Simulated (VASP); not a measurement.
# Rb3Pt (C2) in VASP: single point with PBE

Aim: the single point of Rb3Pt with PBE.

All numbers are computed with VASP 6.6.1; they aren't measurements. Logs are shortened: lines on timing, memory, paths and dates and some standing lists are left out, and cuts for length are marked.

**1. The cell of the first run**

It takes space group C2 (No. 5, monoclinic). The conventional cell has a = 7.849 Å, b = 7.771 Å, c = 5.446 Å, α = 90.00°, β = 93.24°, γ = 90.00°. Within 4.9 Å of Rb (site symmetry 1) lie 8 Rb at 3.72 to 4.00 Å and 4 Pt at 3.77 to 3.96 Å. Rb (site symmetry 2) has 8 Rb at 3.72 to 4.00 Å and 4 Pt at 3.73 to 4.04 Å within 4.9 Å. Pt (site symmetry 2) has 12 Rb at 3.73 to 4.04 Å within 4.9 Å.

**2. Single point, PBE (strained and its atoms moved)**

INCAR reads:

```
SYSTEM = Rb3Pt
ALGO = Normal
EDIFF = 1E-6
ENCUT = 520
GGA = PE
ISIF = 2
ISMEAR = 0
LASPH = .TRUE.
LCHARG = .TRUE.
LELF = .TRUE.
LREAL = .FALSE.
LVHAR = .TRUE.
LWAVE = .FALSE.
NBANDS = 26
NELM = 100
PREC = Accurate
SIGMA = 0.1
```

KPOINTS reads:

```
k-points
0
G
  8 8 8
  0 0 0
```

POSCAR reads:

```
Rb3Pt
1.0
    5.5213900269     -0.1099758000      0.0265591557
   -0.1099758000      5.4436921242     -0.1099758000
    0.0265591557     -0.1099758000      5.5213900269
Rb Pt
3 1
Direct
   -0.0028633552      0.0035369004      0.5032536162
    0.0127568911      0.5000000000     -0.0127568911
    0.4967463838     -0.0035369004      0.0028633552
    0.4933600803      0.5000000000      0.5066399197
```

Potentials or basis: VASP PAW PBE potentials, release 64 (Rb_sv, Pt).

Launch:

```console
$ cat potpaw_PBE.64/Rb_sv/POTCAR potpaw_PBE.64/Pt/POTCAR > POTCAR
$ mpirun -np 1 vasp_std > vasp.out
```

OUTCAR:

```text
SYSTEM = Rb3Pt
   EDIFF = 1E-6
   ENCUT = 520
   GGA = PE
   ISIF = 2
   ISMEAR = 0
   LASPH = .TRUE.
   LREAL = .FALSE.
   NELM = 100
   PREC = Accurate

 ion  position               nearest neighbor table
   1  0.997  0.004  0.503-   2 3.72   4 3.77   4 3.83   2 3.88   3 3.89   3 3.89   2 3.91   3 3.92
                             3 3.93   4 3.95   4 3.96   2 4.00
   2  0.013  0.500  0.987-   1 3.72   3 3.72   4 3.73   1 3.88   3 3.88   3 3.91   1 3.91   4 3.93
                             4 3.93   3 4.00   1 4.00   4 4.04
   3  0.497  0.996  0.003-   2 3.72   4 3.77   4 3.83   2 3.88   1 3.89   1 3.89   2 3.91   1 3.92
                             1 3.93   4 3.95   4 3.96   2 4.00
   4  0.493  0.500  0.507-   2 3.73   3 3.77   1 3.77   1 3.83   3 3.83   2 3.93   2 3.93   3 3.95
                             1 3.95   1 3.96   3 3.96   2 4.04

  LATTYP: Found a base centered monoclinic cell.
 ALAT       =     7.8490673950
 B/A-ratio  =     0.9900366438
 C/A-ratio  =     0.6938293653
 COS(beta)  =    -0.0565588903

  Lattice vectors:

 A1 = (   0.0265591557,  -0.1099758000,   5.5213900269)
 A2 = (   5.5213900269,  -0.1099758000,   0.0265591557)
 A3 = (  -0.1099758000,   5.4436921242,  -0.1099758000)

Analysis of symmetry for initial positions (statically):
=====================================================================
 Subroutine PRICEL returns:
 Original cell was already a primitive cell.

 Routine SETGRP: Setting up the symmetry group for a
 base centered monoclinic supercell.

 Subroutine GETGRP returns: Found  2 space group operations
 (whereof  2 operations were pure point group operations)
 out of a pool of  4 trial point group operations.

The static configuration has the point symmetry C_2 .

Analysis of symmetry for dynamics (positions and initial velocities):
=====================================================================
 Subroutine PRICEL returns:
 Original cell was already a primitive cell.

 Routine SETGRP: Setting up the symmetry group for a
 base centered monoclinic supercell.

 Subroutine GETGRP returns: Found  2 space group operations
 (whereof  2 operations were pure point group operations)
 out of a pool of  4 trial point group operations.

The dynamic configuration has the point symmetry C_2 .

 Subroutine INISYM returns: Found  2 space group operations
 (whereof  2 operations are pure point group operations),
 and found     1 'primitive' translations

----------------------------------------------------------------------------------------

                                     Primitive cell

  volume of cell :     165.8183

  direct lattice vectors                    reciprocal lattice vectors
     5.521390027 -0.109975800  0.026559156     0.181190245  0.003644342 -0.000798978
    -0.109975800  5.443692124 -0.109975800     0.003644342  0.183846102  0.003644342
     0.026559156 -0.109975800  5.521390027    -0.000798978  0.003644342  0.181190245

  length of vectors
     5.522549040  5.445913449  5.522549040     0.181228652  0.183918329  0.181228652

  position of ions in fractional coordinates (direct lattice)
     0.997136645  0.003536900  0.503253616
     0.012756891  0.500000000  0.987243109
     0.496746384  0.996463100  0.002863355
     0.493360080  0.500000000  0.506639920

  ion indices of the primitive-cell ions
   primitive index   ion index
                 1           1
                 2           2
                 3           3
                 4           4

----------------------------------------------------------------------------------------

 KPOINTS: k-points

Automatic generation of k-mesh.
 Grid dimensions read from file:
 generate k-points for:    8    8    8

 Generating k-lattice:

  Cartesian coordinates                     Fractional coordinates (reciprocal lattice)
     0.022648781  0.000455543 -0.000099872     0.125000000  0.000000000  0.000000000
     0.000455543  0.022980763  0.000455543     0.000000000  0.125000000  0.000000000
    -0.000099872  0.000455543  0.022648781     0.000000000  0.000000000  0.125000000

  Length of vectors
     0.022653582  0.022989791  0.022653582

  Shift w.r.t. Gamma in fractional coordinates (k-lattice)
     0.000000000  0.000000000  0.000000000

 Subroutine IBZKPT returns following result:
 ===========================================

 Found    150 irreducible k-points:

 Following reciprocal coordinates:
            Coordinates               Weight
  0.000000  0.000000  0.000000      1.000000
  0.125000  0.000000  0.000000      4.000000
  0.250000  0.000000  0.000000      4.000000
  0.375000  0.000000 -0.000000      4.000000
  0.500000  0.000000  0.000000      2.000000
  0.000000  0.125000  0.000000      2.000000
[... 16 lines left out ...]
  0.125000  0.375000 -0.000000      4.000000
  0.250000  0.375000 -0.000000      4.000000
 [... further k-points ...]
   k-points           NKPTS =    150   k-points in BZ     NKDIM =    150   number of bands    NBANDS=     26
   number of dos      NEDOS =    301   number of ions     NIONS =      4
   total plane-waves  NPLWV =  74088
   dimension x,y,z NGX =    42 NGY =   42 NGZ =   42
   dimension x,y,z NGXF=    84 NGYF=   84 NGZF=   84
   ions per type =               3   1
   NGX,Y,Z   is equivalent  to a cutoff of  12.64, 12.82, 12.64 a.u.
   NGXF,Y,Z  is equivalent  to a cutoff of  25.29, 25.64, 25.29 a.u.
 SYSTEM =  Rb3Pt
   PREC   = accura    normal or accurate (medium, high low for compatibility)
   ISTART =      0    job   : 0-new  1-cont  2-samecut
   ICHARG =      2    charge: 1-file 2-atom 10-const
   ISPIN  =      1    spin polarized calculation?
   LNONCOLLINEAR =      F non collinear calculations
   LSORBIT =      F    spin-orbit coupling
   LASPH  =      T    aspherical Exc in radial PAW
   ENCUT  =  520.0 eV  38.22 Ry    6.18 a.u.  10.27 10.13 10.27*2*pi/ulx,y,z
   NELM   =    100;   NELMIN=  2; NELMDL= -5     # of ELM steps
   EDIFF  = 0.1E-05   stopping-criterion for ELM
   LREAL  =      F    real-space projection
   EDIFFG = 0.1E-04   stopping-criterion for IOM
   NSW    =      0    number of steps for IOM
   IBRION =     -1    ionic relax: 0-MD 1-quasi-New 2-CG
   NFREE  =      0    steps in history (QN), initial steepest desc. (CG)
   ISIF   =      2    stress and relaxation
   ISYM   =      2    0-nonsym 1-usesym 2-fastsym
   POTIM  = 0.5000    time-step for ionic-motion
   TEBEG  =    0.0;   TEEND  =   0.0 temperature during run
   PSTRESS=    0.0 pullay stress
   NELECT =      37.0000    total number of electrons
   NUPDOWN=      -1.0000    fix difference up-down
   EMIN   =  10.00;   EMAX   =-10.00  energy-range for DOS
   EFERMI =   0.00;   METHOD = LEGACY
   ISMEAR =     0;   SIGMA  =   0.10  broadening in eV -4-tet -1-fermi 0-gaus
   EFERMI_NEDOS =   21; number of points for ismear=-14 and -15
   IALGO  =     38    algorithm
   IMIX   =      4    mixing-type and parameters
     AMIX     =   0.40;   BMIX     =  1.00
     AMIX_MAG =   1.60;   BMIX_MAG =  1.00
  volume/ion in A,a.u.               =      41.45       279.75
  Fermi-wavevector in a.u.,A,eV,Ry     =   0.992959  1.876420 13.414901  0.985967
  Thomas-Fermi vector in A             =   2.124807
   LORBIT       =      0    0 simple, 1 ext, 2 COOP (PROOUT), +10 PAW based schemes
   GGA     = PE    functional components
   LHFCALC =     F    Hartree Fock is set to
   AEXX    =    0.0000 exact exchange contribution
   IVDW    =     0    specifies the selected vdW correction
   LEPSILON=     F    determine dielectric tensor
   LRPA    =     F    only Hartree local field effects (RPA)
 non-spin polarized calculation
 Gauss-broadening in eV      SIGMA  =   0.10
  energy-cutoff  :      520.00
  volume of cell :      165.82
 maximum number of plane-waves:      4506
 NGX is ok and might be reduce to    42
   NGX = 21   NGY = 21   NGZ = 21

 number of electron      36.9999998 magnetization

 Free energy of the ion-electron system (eV)
  ---------------------------------------------------
  ext. energy  EPLUGINS =         0.00000000
  ---------------------------------------------------
  free energy    TOTEN  =        -7.95523699 eV

  energy without entropy =       -7.94138276  energy(sigma->0) =       -7.94830988

 E-fermi :   1.8590     XC(G=0):  -7.7206

 val. band max:        1.8579507862   @ k =   0.3750   0.1250   0.2500
 cond. band min:       1.8597767369   @ k =   0.3750  -0.2500   0.1250
 fundamental gap:      0.0018259506
 Fermi energy:         1.8589536244

 k-point     1 :       0.0000    0.0000    0.0000
  band No.  band energies     occupation
      1     -26.6305      2.00000
      2     -26.5150      2.00000
      3     -26.4904      2.00000
      4     -11.1457      2.00000
      5     -11.0382      2.00000
      6     -10.9865      2.00000
[... 18 lines left out ...]
     25       5.1162      0.00000
     26       5.1518      0.00000

 k-point     2 :       0.1250    0.0000    0.0000
  band No.  band energies     occupation
      1     -26.6274      2.00000
      2     -26.5156      2.00000
      3     -26.4929      2.00000
      4     -11.1305      2.00000
      5     -11.0236      2.00000
      6     -10.9740      2.00000
[... 18 lines left out ...]
     25       5.2743      0.00000
     26       5.3808      0.00000

 k-point     3 :       0.2500    0.0000    0.0000
  band No.  band energies     occupation
      1     -26.6192      2.00000
      2     -26.5179      2.00000
      3     -26.4987      2.00000
      4     -11.0915      2.00000
      5     -10.9808      2.00000
      6     -10.9387      2.00000
[... 18 lines left out ...]
     25       5.5234      0.00000
     26       5.6070      0.00000

 k-point     4 :       0.3750    0.0000   -0.0000
  band No.  band energies     occupation
      1     -26.6096      2.00000
      2     -26.5227      2.00000
      3     -26.5033      2.00000
      4     -11.0493      2.00000
      5     -10.9243      2.00000
      6     -10.8793      2.00000
[... 18 lines left out ...]
     25       5.7741      0.00000
     26       5.8492      0.00000

 k-point     5 :       0.5000    0.0000    0.0000
  band No.  band energies     occupation
      1     -26.6050      2.00000
      2     -26.5259      2.00000
      3     -26.5047      2.00000
      4     -11.0310      2.00000
      5     -10.9000      2.00000
      6     -10.8105      2.00000
[... 18 lines left out ...]
     25       5.7237      0.00000
     26       5.8988      0.00000

 k-point     6 :       0.0000    0.1250    0.0000
  band No.  band energies     occupation
      1     -26.6263      2.00000
      2     -26.5193      2.00000
      3     -26.4902      2.00000
      4     -11.1262      2.00000
      5     -11.0238      2.00000
      6     -10.9739      2.00000
[... 427 lines left out ...]
 k-point    21 :      -0.1250    0.2500    0.0000
  band No.  band energies     occupation
      1     -26.6136      2.00000
      2     -26.5291      2.00000
      3     -26.4928      2.00000
      4     -11.1167      2.00000
      5     -10.9789      2.00000
      6     -10.8799      2.00000
[... 18 lines left out ...]
     25       5.4490      0.00000
     26       5.6646      0.00000

 k-point    22 :      -0.0000    0.3750   -0.0000
  band No.  band energies     occupation
      1     -26.5972      2.00000
      2     -26.5484      2.00000
      3     -26.4898      2.00000
      4     -10.9956      2.00000
      5     -10.9451      2.00000
      6     -10.8776      2.00000
[... 18 lines left out ...]
     25       5.7461      0.00000
     26       5.8144      0.00000

 k-point    23 :       0.1250    0.3750   -0.0000
  band No.  band energies     occupation
      1     -26.5940      2.00000
      2     -26.5490      2.00000
      3     -26.4923      2.00000
      4     -10.9979      2.00000
      5     -10.9426      2.00000
      6     -10.8430      2.00000
[... 18 lines left out ...]
     25       5.6949      0.00000
     26       5.8790      0.00000

 k-point    24 :       0.2500    0.3750   -0.0000
  band No.  band energies     occupation
      1     -26.5899      2.00000
      2     -26.5458      2.00000
      3     -26.4993      2.00000
      4     -11.0556      2.00000
      5     -10.9006      2.00000
      6     -10.8315      2.00000
[... 18 lines left out ...]
     25       5.5421      0.00000
     26       5.7368      0.00000

 [... further k-points ...]

------------------------ aborting loop because EDIFF is reached ----------------------------------------

  FORCE on cell =-STRESS in cart. coord.  units (eV):
  Direction    XX          YY          ZZ          XY          YZ          ZX
  --------------------------------------------------------------------------------------
  -------------------------------------------------------------------------------------
  Total       -0.1259535      0.0920146     -0.1259535      0.2780804      0.2780804     -0.0821910
  in kB       -1.2169938      0.8890675     -1.2169938      2.6868820      2.6868818     -0.7941501
  external PRESSURE =      -0.5149734 kB  Pullay stress =       0.0000000 kB

 VOLUME and BASIS-vectors are now :
 -----------------------------------------------------------------------------
  energy-cutoff  :      520.00
  volume of cell :      165.82
      direct lattice vectors                 reciprocal lattice vectors
     5.521390027 -0.109975800  0.026559156     0.181190245  0.003644342 -0.000798978
    -0.109975800  5.443692124 -0.109975800     0.003644342  0.183846102  0.003644342
     0.026559156 -0.109975800  5.521390027    -0.000798978  0.003644342  0.181190245

 POSITION                                       TOTAL-FORCE (eV/Angst)
 -----------------------------------------------------------------------------------
      5.51856     -0.14575      2.80475        -0.017734     -0.021072     -0.066879
      0.04167      2.61187      5.39631        -0.045033      0.000000      0.045033
      2.63322      5.36949     -0.08058         0.066879      0.021072      0.017734
      2.68250      2.61187      2.75547        -0.004112      0.000000      0.004112
 -----------------------------------------------------------------------------------
    total drift:                               -0.000071     -0.000000      0.000071

  FREE ENERGIE OF THE ION-ELECTRON SYSTEM (eV)
  ---------------------------------------------------
  free  energy   TOTEN  =        -7.9552369857 eV

  energy  without entropy=       -7.9413827648  energy(sigma->0) =       -7.94830988
```

Wall time 5 min (1 thread of Intel Xeon 6975P-C (Granite Rapids), shared host); peak memory 0.67 GiB.

Results:

* Free energy: -7.9552 eV
* Pressure: -0.1 GPa
* Largest force: 0.072 eV/Å
* Band gap on the k mesh: zero (an odd number of electrons rules out a gap without spin polarisation)

Forces in eV/Å, atoms in the order of the input:
```
Rb  -0.018 -0.021 -0.067
Rb  -0.045  0.000  0.045
Rb   0.067  0.021  0.018
Pt  -0.004  0.000  0.004
```

Caveat: the cell differs from its parent crystal (strained and its atoms moved); spin-orbit coupling is left out, which moves the levels of the heavy elements.
